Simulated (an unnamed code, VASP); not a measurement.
## InP: VASP beside the unnamed code

Wanted: the spread between two codes on one cell, functional and k mesh. Of the first pair: The structure shown is the start of the unnamed-code relaxation below; VASP solves that cell, so the two are compared at the walk's first step.

Method: plane waves, with VASP 6.6.1 beside it; PBE, in the unnamed code.

## Step 1: The starting structure

It takes space group R3m (No. 160, trigonal). The conventional cell has a = 4.130 Å, b = 4.130 Å, c = 10.382 Å, α = 90.00°, β = 90.00°, γ = 120.00°. P has 4 In at 2.54 to 2.58 Å nearest. Nearest to In lie 4 P at 2.54 to 2.58 Å. Farther neighbours are not listed.

## Step 2: unnamed code: relaxation, PBE

The unnamed code runs on its PAW soft_1 files.

The two programs are compared at the cell with which this relaxation starts, whose forces are those of its first step.

File input.yaml:

```yaml
crystal:
  lattice:
    - [0.0510909038, 2.9713534709, 2.9713534709]
    - [2.9713534709, 0.0510909038, 2.9713534709]
    - [2.9713534709, 2.9713534709, 0.0510909038]
  atoms:
    - { symbol: P, position: [0.7508450519, 0.7508450519, 0.7508450519] }
    - { symbol: In, position: [-0.0008450519, -0.0008450519, -0.0008450519] }
  conventional_axes: [[-1, 1, 0], [0, -1, 1], [1, 1, 1]]
kpoints:
  mp_grid: { grid: [20, 20, 20] }
hamiltonian:
  xc: pbe
  pseudopotentials: { kind: paw, paw: { folder: soft_1 } }
scf:
  occupations: { method: gaussian, width: 0.02 }
output:
  forces: true
  stress: true
  eigenvalues: true
relax:
  adjacent_minimum: "off"
  f_tol: 0.001
  max_steps: 60
  cell: { stress_tol: 0.01, fix: [a, b, gamma] }
```

Run with:

```bash
dft run input.yaml --threads 4 --pin off --max-ram 10240MiB --backend cpu --events-out ev --progress --plain --runs-dir out
```

Numbers of over 12 decimals in the logs are rounded to 6 here.

Output:

```text
Engine: dft, aarch64-unknown-linux-gnu
Pseudopotentials: kind: paw
Pseudopotential: P, paw, valence charge 5, recommended cutoff 420 eV (normal), soft_1/P.paw
Pseudopotential: In, paw, valence charge 13, recommended cutoff 420 eV (normal), soft_1/In.paw
Functional definition: PBE
  parameter kappa = 0.804
  parameter beta = 0.066725
  exchange = pbe_x(kappa = kappa, mu = beta*pi^2/3)
  correlation = pbe_c(beta = beta)
Crystal: 2 atoms, lattice volume = 51.115 Å³
Basis set: ecut = 420 eV, 977 PW (Γ), exchange–correlation on 60×60×60 points (8 copies of the dense FFT grid, shifted against one another)
Bands: 13, of which v1, the nominal top of the filled ones, is band 9 counted from 1 (8 counted from 0)
Symmetry: 6 space group operations
Space group: R3m (ITA 160), of the structure as read, at distance tolerance 3.7e-5 Å
k-points: 781 of 8000 (time reversal used)
Non-local potential: P, projectors of the file, l = 0: 2, l = 1: 2, l = 2: 1
Non-local potential: In, projectors of the file, l = 0: 2, l = 1: 2, l = 2: 2, l = 3: 1
PAW form: soft (Blöchl's): semilocal exchange-correlation on the pseudo side does not see the compensation charge
PAW one-centre angular grid: P, 110 points (default); XC on 64 Gauss nodes
PAW one-centre angular grid: In, 590 points (default); XC on 64 Gauss nodes
Initial density: superposition of atomic densities (chi_scale 0.1, normalization cell, long waves kept (reshape's long-wave potential 0.00 eV rms))
Initial wavefunctions: pseudopotential atomic-orbital guess
Functional: x = pbe(κ = 0.804, μ = 0.219515), c = pbe(β = 0.066725)
SCF iter   1: F=—  HF=-6354.279101 eV  |F-HF|=—  |Δ(HF+E_count)|=         —  Δρ=3.42e-2  dr2=8.65e-1  ethr=3.10e-3  ⟨swp⟩=6.6  Hψ=71824  notcnv=0
preconditioner: auto → none  [insulator: Δε(μ)=0.867 eV  Ē_g=14.434 eV  σ=0.020 eV  W_gap=1.00  n_scr=14 (ndim 8)  ℏωp=22.0 eV  f_vac=0.000  D(μ)=0.00/eV (n_scr^D=0)  ε∞_Penn≈3.3]
SCF iter   2: F=—  HF=-6354.066857 eV  |F-HF|=—  |Δ(HF+E_count)|=   2.12e-1  Δρ=1.57e-2  dr2=9.09e-2  ethr=3.10e-3  ⟨swp⟩=3.3  Hψ=24703  notcnv=0
SCF iter   3: F=—  HF=-6354.057848 eV  |F-HF|=—  |Δ(HF+E_count)|=   9.01e-3  Δρ=6.27e-3  dr2=1.48e-2  ethr=5.05e-4  ⟨swp⟩=2.5  Hψ=17386  notcnv=0
SCF iter   4: F=—  HF=-6354.057989 eV  |F-HF|=—  |Δ(HF+E_count)|=   1.41e-4  Δρ=1.03e-3  dr2=3.75e-4  ethr=8.22e-5  ⟨swp⟩=3.6  Hψ=20884  notcnv=0
SCF iter   5: F=—  HF=-6354.057905 eV  |F-HF|=—  |Δ(HF+E_count)|=   8.34e-5  Δρ=2.32e-4  dr2=1.28e-5  ethr=2.08e-6  ⟨swp⟩=2.0  Hψ=17668  notcnv=0
SCF iter   6: F=—  HF=-6354.057919 eV  |F-HF|=—  |Δ(HF+E_count)|=   1.39e-5  Δρ=2.95e-5  dr2=3.63e-7  ethr=7.13e-8  ⟨swp⟩=3.0  Hψ=17446  notcnv=0
SCF iter   7: F=-6354.057919 eV  HF=-6354.057919 eV  |F-HF|=1.28e-8  |Δ(HF+E_count)|=   3.64e-8  Δρ=7.68e-6  dr2=3.44e-8  ethr=5.56e-10  ⟨swp⟩=8.0  Hψ=55847  notcnv=0
SCF 1 converged in 7 iterations: F = -6354.057919 eV  dr2 = 3.44e-8
  greatest PAW one-centre occupation: 0.981 electrons in one spin orbital (limit 2), on the In atom at site 1 (counted from 0), in its partial waves of l = 2
relax step   1: F+E_penalty+E_count = -6354.05791927 eV  Δ(F+E_penalty+E_count) = +0.000e0 eV  max|allowed force component| = 5.612e-2 eV/Å  Δτ_max = 0.0000 Å  P = +2.267 GPa  Ω = 51.115 Å³  fix = [a, b, gamma]  reactions: a +3.187, b +3.187 GPa  (7 SCF iters, dr2 threshold 1.00e-7 eV, accepted)
[...]
relax step   2: F+E_penalty+E_count = -6354.05914812 eV  Δ(F+E_penalty+E_count) = -1.229e-3 eV  max|allowed force component| = 7.360e-3 eV/Å  Δτ_max = 0.0108 Å  P = +1.745 GPa  Ω = 51.476 Å³  energy of the carried Pulay correction = -3.985e-5 eV  fix = [a, b, gamma]  reactions: a +2.677, b +2.677 GPa  (5 SCF iters, dr2 threshold 2.00e-7 eV, accepted)
[...]
relax step   3: F+E_penalty+E_count = -6354.05919679 eV  Δ(F+E_penalty+E_count) = -4.868e-5 eV  max|allowed force component| = 4.943e-4 eV/Å  Δτ_max = 0.0015 Å  P = +1.834 GPa  Ω = 51.413 Å³  energy of the carried Pulay correction = -3.289e-5 eV  fix = [a, b, gamma]  reactions: a +2.752, b +2.752 GPa  (4 SCF iters, dr2 threshold 3.47e-8 eV, accepted)
[...]
relax step   4: F+E_penalty+E_count = -6354.05922975 eV  Δ(F+E_penalty+E_count) = -3.296e-5 eV  max|allowed force component| = 4.863e-4 eV/Å  Δτ_max = 0.0000 Å  P = +1.834 GPa  Ω = 51.413 Å³  fix = [a, b, gamma]  reactions: a +2.752, b +2.752 GPa  stress off target by 3.24e-3 GPa on what of the cell is left free  SCF on the basis re-selected at this cell (its energy is not comparable with the rows above)  (6 SCF iters)
basis re-selected at this cell: Δ(F+E_penalty+E_count) = -3.296e-5 eV, ΔP = +0.000 GPa vs the last step (what re-selecting the basis moved, of the pressure what is left beyond the Pulay correction that the steps carried, after the strain that the cell walked since its last selection, with what the two solves' SCF thresholds leave and, on support functions, any second-order correction that the steps lacked; it is no m [...]
SCF converged after 6 iterations
Free energy (F): -6354.059230 eV
Harris-Foulkes:  -6354.059230 eV  (|F-HF|=2.73e-12)
Internal energy: -6354.059230 eV  (E = F + TS)
E sigma→0 (E₀):  -6354.059230 eV
Fermi energy:    7.085064 eV
--- Per-component energies (eV) ---
  E_band       = -55.364416
  E_kinetic    = 287.103628
  E_local      = -1343.763347  (includes V_loc(G=0)·N_el)
  E_nonlocal   = 359.607895
  E_hartree    = 538.793409
  E_xc         = -215.225496
  E_vxc        = -149.656686  (∫ρ·V_xc dr)
  E_paw        = -4768.430548  (= ΣΔE_a)
  E_vpaw       = -286.242873  (= ΣTr[D̂ρ^β])
  E_aug_tail   = 0.000145  (compensation charges beyond the density's cutoff)
  E_ewald      = -1212.144917
  E_smearing   = -0.000000  (= −TS)
  E_closure    = -0.000000  (closes the sum)
  Σ components = -6354.059230   (vs F -6354.059230, Δ=0.00e0)
--- Forces (eV/Å), atoms counted from 1 ---
  atom   1  P      0.00048632     0.00048632     0.00048632
  atom   2  In    -0.00048635    -0.00048635    -0.00048635
  max |Σ_I F_I| component: 3.11e-8 eV/Å
--- Stress (GPa, compression-positive) ---
        1.833801      -0.918520      -0.918520
       -0.918520       1.833801      -0.918520
       -0.918520      -0.918520       1.833801
  P = ⅓ Tr σ = 1.8338 GPa (18.338 kbar)
--- Band table (eV; the first three rows and the last of 781) ---
  k-point 0: bands = [... 5 lower, -4.6096, 6.6158, 6.8328, 6.8328, 7.3368, 10.6651, 10.9684, 10.9684]
  k-point 1: bands = [... 5 lower, -4.5812, 6.3279, 6.6264, 6.7999, 7.7097, 10.7235, 10.9599, 11.0157]
  k-point 2: bands = [... 5 lower, -4.4965, 5.6364, 6.5274, 6.7087, 8.1301, 10.8781, 10.9931, 11.1439]
  k-point 780: bands = [... 5 lower, -3.0607, 1.0668, 5.9470, 5.9470, 8.4822, 11.7214, 11.7214, 13.8181]
--- Relaxed structure (3 steps of the walk, 3 accepted, 1 SCFs on fresh bases) ---
  F+E_penalty+E_count = -6354.05922975 eV   max|allowed force component| = 4.863e-4 eV/Å   (the final SCF, on the basis selected at the relaxed cell)
  cell:  # Å, volume = 51.4131 Å³
    - [0.062752, 2.983015, 2.983015]
    - [2.983015, 0.062752, 2.983015]
    - [2.983015, 2.983015, 0.062752]
  atoms:
    - { symbol: P, position: [0.751738, 0.751738, 0.751738] }
    - { symbol: In, position: [-0.00173812, -0.00173812, -0.00173812] }
```

Run time: 46 s. Hardware: 4 threads of Arm Neoverse V2, shared host; peak memory 0.91 GiB.

Reading the cycles: dr2 is the Hartree energy of the density residual (eV), the measure of convergence; HF is the Harris–Foulkes estimate of the energy, which meets the free energy F at convergence.

## Step 3: VASP: single point, PBE, start cell, pair 1

The same cell, functional, mesh and smearing now go to VASP, with its own data sets.

Lines of VASP's logs that name or quote its potential files are left out.

File INCAR:

```
SYSTEM = InP
PREC = Accurate
ENCUT = 400
EDIFF = 1E-06
NELM = 120
ISMEAR = 0
SIGMA = 0.02
LREAL = .FALSE.
ALGO = Normal
GGA = PE
NBANDS = 15
LORBIT = 11
LWAVE = .FALSE.
LCHARG = .FALSE.
ISIF = 2
LASPH = .TRUE.
GGA_COMPAT = .FALSE.
EFERMI = MIDGAP
KPAR = 2
```

File POSCAR:

```
InP
1.0
    0.0510910000      2.9713530000      2.9713530000
    2.9713530000      0.0510910000      2.9713530000
    2.9713530000      2.9713530000      0.0510910000
P In
1 1
Direct
    0.7508450820      0.7508450820      0.7508450820
    0.9991549597      0.9991549597      0.9991549597
```

File KPOINTS:

```
Automatic mesh
0
Gamma
20 20 20
0 0 0
```

Potentials, in the order of the species: P and In_d (PBE family, release 64).

Run with:

```bash
mpirun -np 2 vasp_std
```

Output:

```text
[banner, memory and clock lines left out]
running    2 mpi-ranks, on    1 nodes
 distrk:  each k-point on    1 cores,    2 groups
 distr:  one band on    1 cores,    1 groups

 POSCAR found type information on POSCAR P In
 POSCAR found :  2 types and       2 ions
 LDA part: xc-table for (Slater+PW92), standard interpolation
 POSCAR, INCAR and KPOINTS ok, starting setup
 FFT: planning ... GRIDC
 FFT: planning ... GRID_SOFT
 FFT: planning ... GRID
 WAVECAR not read
 entering main loop
       N       E                     dE             d eps       ncg     rms          rms(c)
DAV:   1     0.103197503254E+03    0.10320E+03   -0.73144E+03 23630   0.110E+03
DAV:   2    -0.196351549347E+01   -0.10516E+03   -0.10111E+03 25712   0.276E+02
DAV:   3    -0.862499107624E+01   -0.66615E+01   -0.66306E+01 30514   0.740E+01
DAV:   4    -0.879695240851E+01   -0.17196E+00   -0.17191E+00 29888   0.131E+01
DAV:   5    -0.880528615735E+01   -0.83337E-02   -0.83336E-02 35569   0.239E+00    0.555E+00
DAV:   6    -0.841572141644E+01    0.38956E+00   -0.64883E-01 37176   0.135E+01    0.337E+00
DAV:   7    -0.838849240927E+01    0.27229E-01   -0.16900E-01 32996   0.333E+00    0.124E+00
DAV:   8    -0.838887544051E+01   -0.38303E-03   -0.15336E-02 30020   0.157E+00    0.334E-01
DAV:   9    -0.838954050983E+01   -0.66507E-03   -0.15390E-03 30771   0.464E-01    0.167E-01
DAV:  10    -0.838965991410E+01   -0.11940E-03   -0.22928E-04 37013   0.171E-01    0.116E-01
DAV:  11    -0.838972798102E+01   -0.68067E-04   -0.74502E-05 27833   0.726E-02    0.218E-02
DAV:  12    -0.838973100091E+01   -0.30199E-05   -0.13343E-05 32047   0.553E-02    0.151E-02
DAV:  13    -0.838973132611E+01   -0.32520E-06   -0.10512E-06 21291   0.700E-03
   1 F= -.83897313E+01 E0= -.83897313E+01  d E =-.254005E-93
```

Hardware: 2 MPI ranks of AMD EPYC 9R14 (Zen 4), shared host.

OUTCAR, selected parts (step 3):

```text
ion  position               nearest neighbor table
   1  0.751  0.751  0.751-   2 2.54   2 2.54   2 2.54   2 2.58
   2  0.999  0.999  0.999-   1 2.54   1 2.54   1 2.54   1 2.58

  LATTYP: Found a trigonal (rhomboedric) cell.
 ALAT       =     4.2024382912
 COS(alpha) =     0.5171180804

 Subroutine GETGRP returns: Found  6 space group operations
 (whereof  6 operations were pure point group operations)

The static configuration has the point symmetry C_3v.

 Found    781 irreducible k-points:

   k-points           NKPTS =    781   k-points in BZ     NKDIM =    781   number of bands    NBANDS=     15

   dimension x,y,z NGX =    28 NGY =   28 NGZ =   28
   dimension x,y,z NGXF=    56 NGYF=   56 NGZF=   56

   ENCUT  =  400.0 eV  29.40 Ry    5.42 a.u.   6.85  6.85  6.85*2*pi/ulx,y,z

   NELECT =      18.0000    total number of electrons

 k-points in reciprocal lattice and weights: Automatic mesh
   0.00000000  0.00000000  0.00000000       0.000
   0.05000000 -0.00000000  0.00000000       0.001
   0.10000000  0.00000000  0.00000000       0.001
   0.15000000  0.00000000 -0.00000000       0.001
   0.20000000  0.00000000  0.00000000       0.001
   0.25000000  0.00000000  0.00000000       0.001
   0.30000000  0.00000000 -0.00000000       0.001
   0.35000000 -0.00000000 -0.00000000       0.001
   0.40000000  0.00000000 -0.00000000       0.001
[...]
-0.45000000  0.50000000  0.45000000       0.001
   0.50000000  0.50000000  0.50000000       0.000

 average (electrostatic) potential at core
       1 -82.8870       2 -95.7938

 E-fermi :   5.3506

 k-point     1 :       0.0000    0.0000    0.0000
  band No.  band energies     occupation
    ...
      5      -8.9891      2.00000
      6      -6.3919      2.00000
      7       4.9274      2.00000
      8       5.0655      2.00000
      9       5.0655      2.00000
     10       5.6356      0.00000
     11       8.9381      0.00000
     12       9.2158      0.00000
     13       9.2158      0.00000
     14      13.5383      0.00000
    ...

 k-point     2 :       0.0500   -0.0000    0.0000
  band No.  band energies     occupation
    ...
      5      -8.9890      2.00000
      6      -6.3632      2.00000
      7       4.5881      2.00000
      8       4.9185      2.00000
      9       5.0322      2.00000
     10       6.0003      0.00000
     11       8.9948      0.00000
     12       9.2094      0.00000
     13       9.2649      0.00000
     14      13.6993      0.00000
    ...

 k-point     3 :       0.1000    0.0000    0.0000
  band No.  band energies     occupation
    ...
      5      -8.9889      2.00000
      6      -6.2780      2.00000
      7       3.8859      2.00000
      8       4.8254      2.00000
      9       4.9396      2.00000
     10       6.4242      0.00000
     11       9.1516      0.00000
     12       9.2423      0.00000
     13       9.3982      0.00000
     14      13.8953      0.00000
    ...

  Total        0.6968828      0.6968828      0.6968828     -0.2931992     -0.2931992     -0.2931992
  in kB       21.8436219     21.8436219     21.8436219     -9.1902582     -9.1902582     -9.1902582
  external PRESSURE =      21.8436219 kB  Pullay stress =       0.0000000 kB

  energy-cutoff  :      400.00
  volume of cell :       51.11
      direct lattice vectors                 reciprocal lattice vectors
     0.051091000  2.971353000  2.971353000    -0.172676969  0.169758060  0.169758060
     2.971353000  0.051091000  2.971353000     0.169758060 -0.172676969  0.169758060
     2.971353000  2.971353000  0.051091000     0.169758060  0.169758060 -0.172676969

 POSITION                                       TOTAL-FORCE (eV/Angst)
 -----------------------------------------------------------------------------------
      4.50041      4.50041      4.50041         0.055061      0.055061      0.055061
      5.98873      5.98873      5.98873        -0.055061     -0.055061     -0.055061
 -----------------------------------------------------------------------------------
    total drift:                                0.000089      0.000089      0.000089

  FREE ENERGIE OF THE ION-ELECTRON SYSTEM (eV)
  ---------------------------------------------------
  free  energy   TOTEN  =        -8.3897313261 eV

  energy  without entropy=       -8.3897313261  energy(sigma->0) =       -8.38973133

 total charge
# of ion       s       p       d       tot
------------------------------------------
    1        1.032   1.487   0.000   2.519
    2        0.827   0.751   9.898  11.477
--------------------------------------------------
tot          1.860   2.238   9.898  13.996

[... 3 further parts left out ...]
```

The gap is read on the k-mesh alone, so it is an upper bound where the band edges lie off the mesh.

## Step 4: Comparison

Known differences besides the potentials themselves: the cutoff is 420 eV in the unnamed code and 400 eV in VASP. Total energies have different zeros and are not compared.

Forces (eV/Å; atoms numbered as in POSCAR):

```
atom         unnamed x, y, z            VASP x, y, z
  P1     0.056, 0.056, 0.056     0.055, 0.055, 0.055
 In2  -0.056, -0.056, -0.056  -0.055, -0.055, -0.055
```

The forces differ by 1.1 meV/Å r.m.s., which is 1.9 % of the r.m.s. force of 0.055 eV/Å (both taken over all components).

## Step 5: unnamed code: relaxation, PBE

This run makes the geometry at which the two programs are then compared. The cell compared in this pair holds 51.41 Å³, against 51.11 Å³ for the pair before.

The structure compared here is the end of the unnamed-code relaxation.

This is the run of step 2 again, met here at its other cell.

## Step 6: VASP: single point, PBE, cell relaxed in part, pair 2

The same cell, functional, mesh and smearing now go to VASP, with its own data sets.

Changes to INCAR since step 3:

```diff
@@ -2,3 +2,3 @@
 PREC = Accurate
-ENCUT = 400
+ENCUT = 500
 EDIFF = 1E-06
```

File POSCAR:

```
InP
1.0
    0.0627523011      2.9830148682      2.9830148682
    2.9830148682      0.0627523011      2.9830148682
    2.9830148682      2.9830148682      0.0627523011
P In
1 1
Direct
    0.7517381182      0.7517381182      0.7517381182
    0.9982618818      0.9982618818      0.9982618818
```

KPOINTS is that of step 3.

Run with:

```bash
mpirun -np 2 vasp_std
```

Output:

```text
[... set-up lines as in an earlier step ...]
 entering main loop
       N       E                     dE             d eps       ncg     rms          rms(c)
DAV:   1     0.111294217079E+03    0.11129E+03   -0.82753E+03 23608   0.129E+03
DAV:   2    -0.111498981655E+01   -0.11241E+03   -0.10806E+03 25481   0.304E+02
DAV:   3    -0.859438649865E+01   -0.74794E+01   -0.74339E+01 30416   0.793E+01
DAV:   4    -0.879502728413E+01   -0.20064E+00   -0.20056E+00 29632   0.141E+01
[...]
DAV:  11    -0.839101083535E+01   -0.69277E-04   -0.73936E-05 27805   0.705E-02    0.210E-02
DAV:  12    -0.839101412759E+01   -0.32922E-05   -0.13661E-05 32033   0.558E-02    0.147E-02
DAV:  13    -0.839101449112E+01   -0.36353E-06   -0.10907E-06 21300   0.726E-03
   1 F= -.83910145E+01 E0= -.83910145E+01  d E =-.220912E-73
```

(Continued in part 2 of 2.)

[Lines on the potential files, build, host, timing and source positions are cut from VASP's logs without a mark.]

[Logs are printed without paths, hosts, clocks, repeated set-up lines and the standing remarks that a program may print on its own settings, such as how far it seeks lower states.]

[Hosts, paths, dates, database ids (printed as entryN), source tags and the programs' standing remarks are cut or masked in the printed files.]

[VASP runs that did not converge can be left out without a line of their own.]
